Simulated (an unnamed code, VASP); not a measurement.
# AlAs: VASP beside the unnamed code, part 2 of 2

Wanted: the spread between two codes on one cell, functional and k mesh. Of the first pair: The cell is taken from a series of runs on this material, whose earlier steps may have relaxed, scaled, displaced or heated it; both programs get it as it stands.

VASP 6.6.1 and the unnamed code.

So far: The starting structure; the unnamed code: relaxation of cell and atoms, LDA; VASP: relaxation of cell and atoms, LDA; Comparison; the unnamed code: relaxation, LDA.

## Step 6: VASP: single point, LDA, pair 2

Level of this step: LDA; plane waves and PAW (Al, As) (VASP).

The same cell, functional (in two slightly different forms), mesh and smearing now go to VASP, with its own data sets.

INCAR reads:

```
SYSTEM = AlAs
PREC = Accurate
ENCUT = 500
EDIFF = 1E-06
NELM = 120
ISMEAR = 0
SIGMA = 0.02
LREAL = .FALSE.
ALGO = Normal
GGA = CA
NBANDS = 10
LORBIT = 11
LWAVE = .FALSE.
LCHARG = .FALSE.
ISIF = 2
LASPH = .TRUE.
GGA_COMPAT = .FALSE.
EFERMI = MIDGAP
KPAR = 2
```

POSCAR reads:

```
AlAs
1.0
    0.0000000000      2.7300036123      2.8970612647
    2.7300036123      0.0000000000      2.8970612647
    2.7300036123      2.7300036123      0.0000000000
Al As
1 1
Direct
    0.0000000000      0.0000000000      0.0000000000
    0.7500000000      0.7500000000      0.7500000000
```

KPOINTS reads:

```
Automatic mesh
0
Gamma
12 12 12
0 0 0
```

PAW data sets: Al and As (LDA family, release 64).

Run with:

```console
mpirun -np 2 vasp_std
```

Numbers of over 12 decimals in the logs are rounded to 6 here.

The log of the run:

```text
[... set-up lines as in an earlier step ...]
 entering main loop
       N       E                     dE             d eps       ncg     rms          rms(c)
DAV:   1     0.131824854984E+02    0.13182E+02   -0.30115E+03  3292   0.585E+02
DAV:   2    -0.989742001675E+01   -0.23080E+02   -0.22009E+02  4290   0.893E+01
DAV:   3    -0.108105338567E+02   -0.91311E+00   -0.91158E+00  4044   0.189E+01
DAV:   4    -0.108168289693E+02   -0.62951E-02   -0.62945E-02  3922   0.181E+00
[...]
DAV:  10    -0.104824928953E+02   -0.81866E-05   -0.37045E-05  3634   0.327E-02    0.122E-02
DAV:  11    -0.104824942447E+02   -0.13495E-05   -0.26609E-06  3838   0.984E-03    0.714E-03
DAV:  12    -0.104824938531E+02    0.39164E-06   -0.15558E-06  1842   0.521E-03
   1 F= -.10482494E+02 E0= -.10482494E+02  d E =0.000000E+00
```

From OUTCAR (step 6):

```text
  Total        1.1096901      1.1096901      0.1179212      0.0000000     -0.0000000     -0.0000000
  in kB       41.1716398     41.1716398      4.3751048      0.0000000     -0.0000000     -0.0000000
  external PRESSURE =      28.9061281 kB  Pullay stress =       0.0000000 kB

 POSITION                                       TOTAL-FORCE (eV/Angst)
 -----------------------------------------------------------------------------------
      0.00000      0.00000      0.00000        -0.000000     -0.000000      0.000000
      4.09501      4.09501      4.34559         0.000000      0.000000      0.000000
 -----------------------------------------------------------------------------------
    total drift:                                0.000005      0.000005     -0.000004

  FREE ENERGIE OF THE ION-ELECTRON SYSTEM (eV)
  ---------------------------------------------------
  free  energy   TOTEN  =       -10.4824938531 eV

  energy  without entropy=      -10.4824938531  energy(sigma->0) =      -10.48249385

[... 3 further parts left out ...]
[key lines of the parts left out:]
E-fermi :   4.8525
```

The run ends at a pressure of 2.89 GPa.

## Step 7: Comparison

What differs besides the data sets and the points named for the pairs above, as far as they apply: the data sets hold 18 valence electrons in the unnamed code (on its PAW soft_1 files) and 8 in VASP; the unnamed code's pressure holds a Pulay correction, VASP's none. Total energies have different zeros and are not compared.

Compared:

```csv
quantity,unnamed code,VASP,difference
pressure (GPa),2.48,2.89,-0.41
gap on the k mesh (eV),1.066,1.049,+0.017
```

A gap on the mesh is an upper bound, since the band edges may lie between its points.

## Step 8: unnamed code: relaxation, LDA

This run makes the geometry at which the two programs are then compared. The cell compared in this pair holds 42.68 Å³, against 43.18 Å³ for the pair before.

The structure compared here is the end of the unnamed-code relaxation.

input.yaml reads:

```yaml
crystal:
  lattice:
    - [0.0, 2.7018592452, 2.8970612647]
    - [2.7018592452, 0.0, 2.8970612647]
    - [2.7018592452, 2.7018592452, 0.0]
  atoms:
    - { symbol: Al, position: [0.0, 0.0, 0.0] }
    - { symbol: As, position: [0.75, 0.75, 0.75] }
  conventional_axes: [[-1, 1, 1], [1, -1, 1], [1, 1, -1]]
kpoints:
  mp_grid: { grid: [12, 12, 12] }
hamiltonian:
  xc: lda
  pseudopotentials: { kind: paw, paw: { folder: soft_1 }, xc_functional: pbe }
scf:
  occupations: { method: gaussian, width: 0.02 }
output:
  forces: true
  stress: true
  eigenvalues: true
relax:
  adjacent_minimum: "off"
  f_tol: 0.001
  max_steps: 60
  cell: { stress_tol: 0.01, fix: [a, b, gamma] }
```

Run with:

```console
dft run input.yaml --threads 4 --pin off --max-ram 10240MiB --backend cpu --events-out ev --progress --plain --runs-dir out
```

The log of the run:

```text
[...]
Crystal: 2 atoms, lattice volume = 42.297 Å³
Basis set: ecut = 420 eV, 821 PW (Γ)
Bands: 13, of which v1, the nominal top of the filled ones, is band 9 counted from 1 (8 counted from 0)
Symmetry: 8 space group operations
[...]
k-points: 163 of 1728 (time reversal used)
[...]
k-point 162: bands = [... 5 lower, -3.7577, 0.5362, 4.6251, 4.6251, 8.0808, 9.2567, 17.2737, 17.2737]
--- Relaxed structure (3 steps of the walk, 3 accepted, 1 SCFs on fresh bases) ---
[...]
cell:  # Å, volume = 42.6832 Å³
    - [0, 2.7018592452, 2.923492]
    - [2.7018592452, 0, 2.923492]
    - [2.7018592452, 2.7018592452, 0]
  atoms:
    - { symbol: Al, position: [0, 0, 0] }
    - { symbol: As, position: [0.750000, 0.750000, 0.750000] }
[key lines of the parts left out:]
SCF converged after 5 iterations
Free energy (F): -5287.441449 eV
Fermi energy:    7.174316 eV
P = ⅓ Tr σ = 3.4171 GPa (34.171 kbar)
```

Run time: 22 s. Hardware: 4 threads of Intel Xeon at 2.50GHz (Skylake/Cascade Lake), shared host; peak memory 0.47 GiB.

## Step 9: VASP: single point, LDA, pair 3

The same cell, functional (in two slightly different forms), mesh and smearing now go to VASP, with its own data sets.

INCAR is that of step 6.

POSCAR reads:

```
AlAs
1.0
    0.0000000000      2.7018592452      2.9234924250
    2.7018592452      0.0000000000      2.9234924250
    2.7018592452      2.7018592452      0.0000000000
Al As
1 1
Direct
    0.0000000000      0.0000000000      0.0000000000
    0.7500000000      0.7500000000      0.7500000000
```

KPOINTS is that of step 6.

Run with:

```console
mpirun -np 2 vasp_std
```

The log of the run:

```text
[... set-up lines as in an earlier step ...]
 entering main loop
       N       E                     dE             d eps       ncg     rms          rms(c)
DAV:   1     0.134056146954E+02    0.13406E+02   -0.30674E+03  3284   0.593E+02
DAV:   2    -0.987345811506E+01   -0.23279E+02   -0.22421E+02  4196   0.899E+01
DAV:   3    -0.107904867961E+02   -0.91703E+00   -0.91570E+00  4146   0.190E+01
DAV:   4    -0.107965420599E+02   -0.60553E-02   -0.60548E-02  3942   0.179E+00
[...]
DAV:  10    -0.104567870341E+02   -0.70236E-05   -0.37207E-05  3684   0.326E-02    0.126E-02
DAV:  11    -0.104567884199E+02   -0.13857E-05   -0.27374E-06  3764   0.997E-03    0.741E-03
DAV:  12    -0.104567880185E+02    0.40135E-06   -0.15703E-06  1868   0.525E-03
   1 F= -.10456788E+02 E0= -.10456788E+02  d E =0.000000E+00
```

Parts of OUTCAR (step 9):

```text
  Total        1.4765523      1.4765523      0.1241324      0.0000000      0.0000000     -0.0000000
  in kB       55.4245272     55.4245272      4.6594881      0.0000000      0.0000000     -0.0000000
  external PRESSURE =      38.5028475 kB  Pullay stress =       0.0000000 kB

 POSITION                                       TOTAL-FORCE (eV/Angst)
 -----------------------------------------------------------------------------------
      0.00000      0.00000      0.00000         0.000000      0.000000      0.000000
      4.05279      4.05279      4.38524        -0.000000     -0.000000     -0.000000
 -----------------------------------------------------------------------------------
    total drift:                                0.000005      0.000005     -0.000002

  FREE ENERGIE OF THE ION-ELECTRON SYSTEM (eV)
  ---------------------------------------------------
  free  energy   TOTEN  =       -10.4567880185 eV

  energy  without entropy=      -10.4567880185  energy(sigma->0) =      -10.45678802

[... 1 part as in an earlier step ...]

[... 2 further parts left out ...]
[key lines of the parts left out:]
E-fermi :   4.9579
```

The run ends at a pressure of 3.85 GPa.

## Step 10: Comparison

What differs besides the data sets and the points named for the pairs above, as far as they apply: the data sets hold 18 valence electrons in the unnamed code (on its PAW soft_1 files) and 8 in VASP. Total energies have different zeros and are not compared.

Compared:

```csv
quantity,unnamed code,VASP,difference
pressure (GPa),3.42,3.85,-0.43
gap on the k mesh (eV),0.973,0.955,+0.017
```

A gap on the mesh is an upper bound, since the band edges may lie between its points.

## Step 11: What came out

- difference in volume (relaxation of cell and atoms, LDA): -0.47 %
- difference in gap on the k mesh (single point, LDA, pair 2): 0.017 eV
- difference in gap on the k mesh (single point, LDA, pair 3): 0.017 eV

In words: The difference in volume is -0.47 % (relaxation of cell and atoms, LDA), within the 1.2 % picked in this series as the mark of a large difference, as far as the stopping tolerances let one tell. The data sets hold unlike numbers of valence electrons (18 in the unnamed code and 8 in VASP), so part of the differences may come from the potentials. 5 further pairs of this series are not shown here. Such differences can come from data sets, numerical settings and the points named under the comparisons, not from the functional's error against experiment.

[Lines on the potential files, build, host, timing and source positions are cut from VASP's logs without a mark.]

[Logs are printed without paths, hosts, clocks, repeated set-up lines and the standing remarks that a program may print on its own settings, such as how far it seeks lower states.]

[Hosts, paths, dates, database ids (printed as entryN), source tags and the programs' standing remarks are cut or masked in the printed files.]

[VASP runs that did not converge can be left out without a line of their own.]
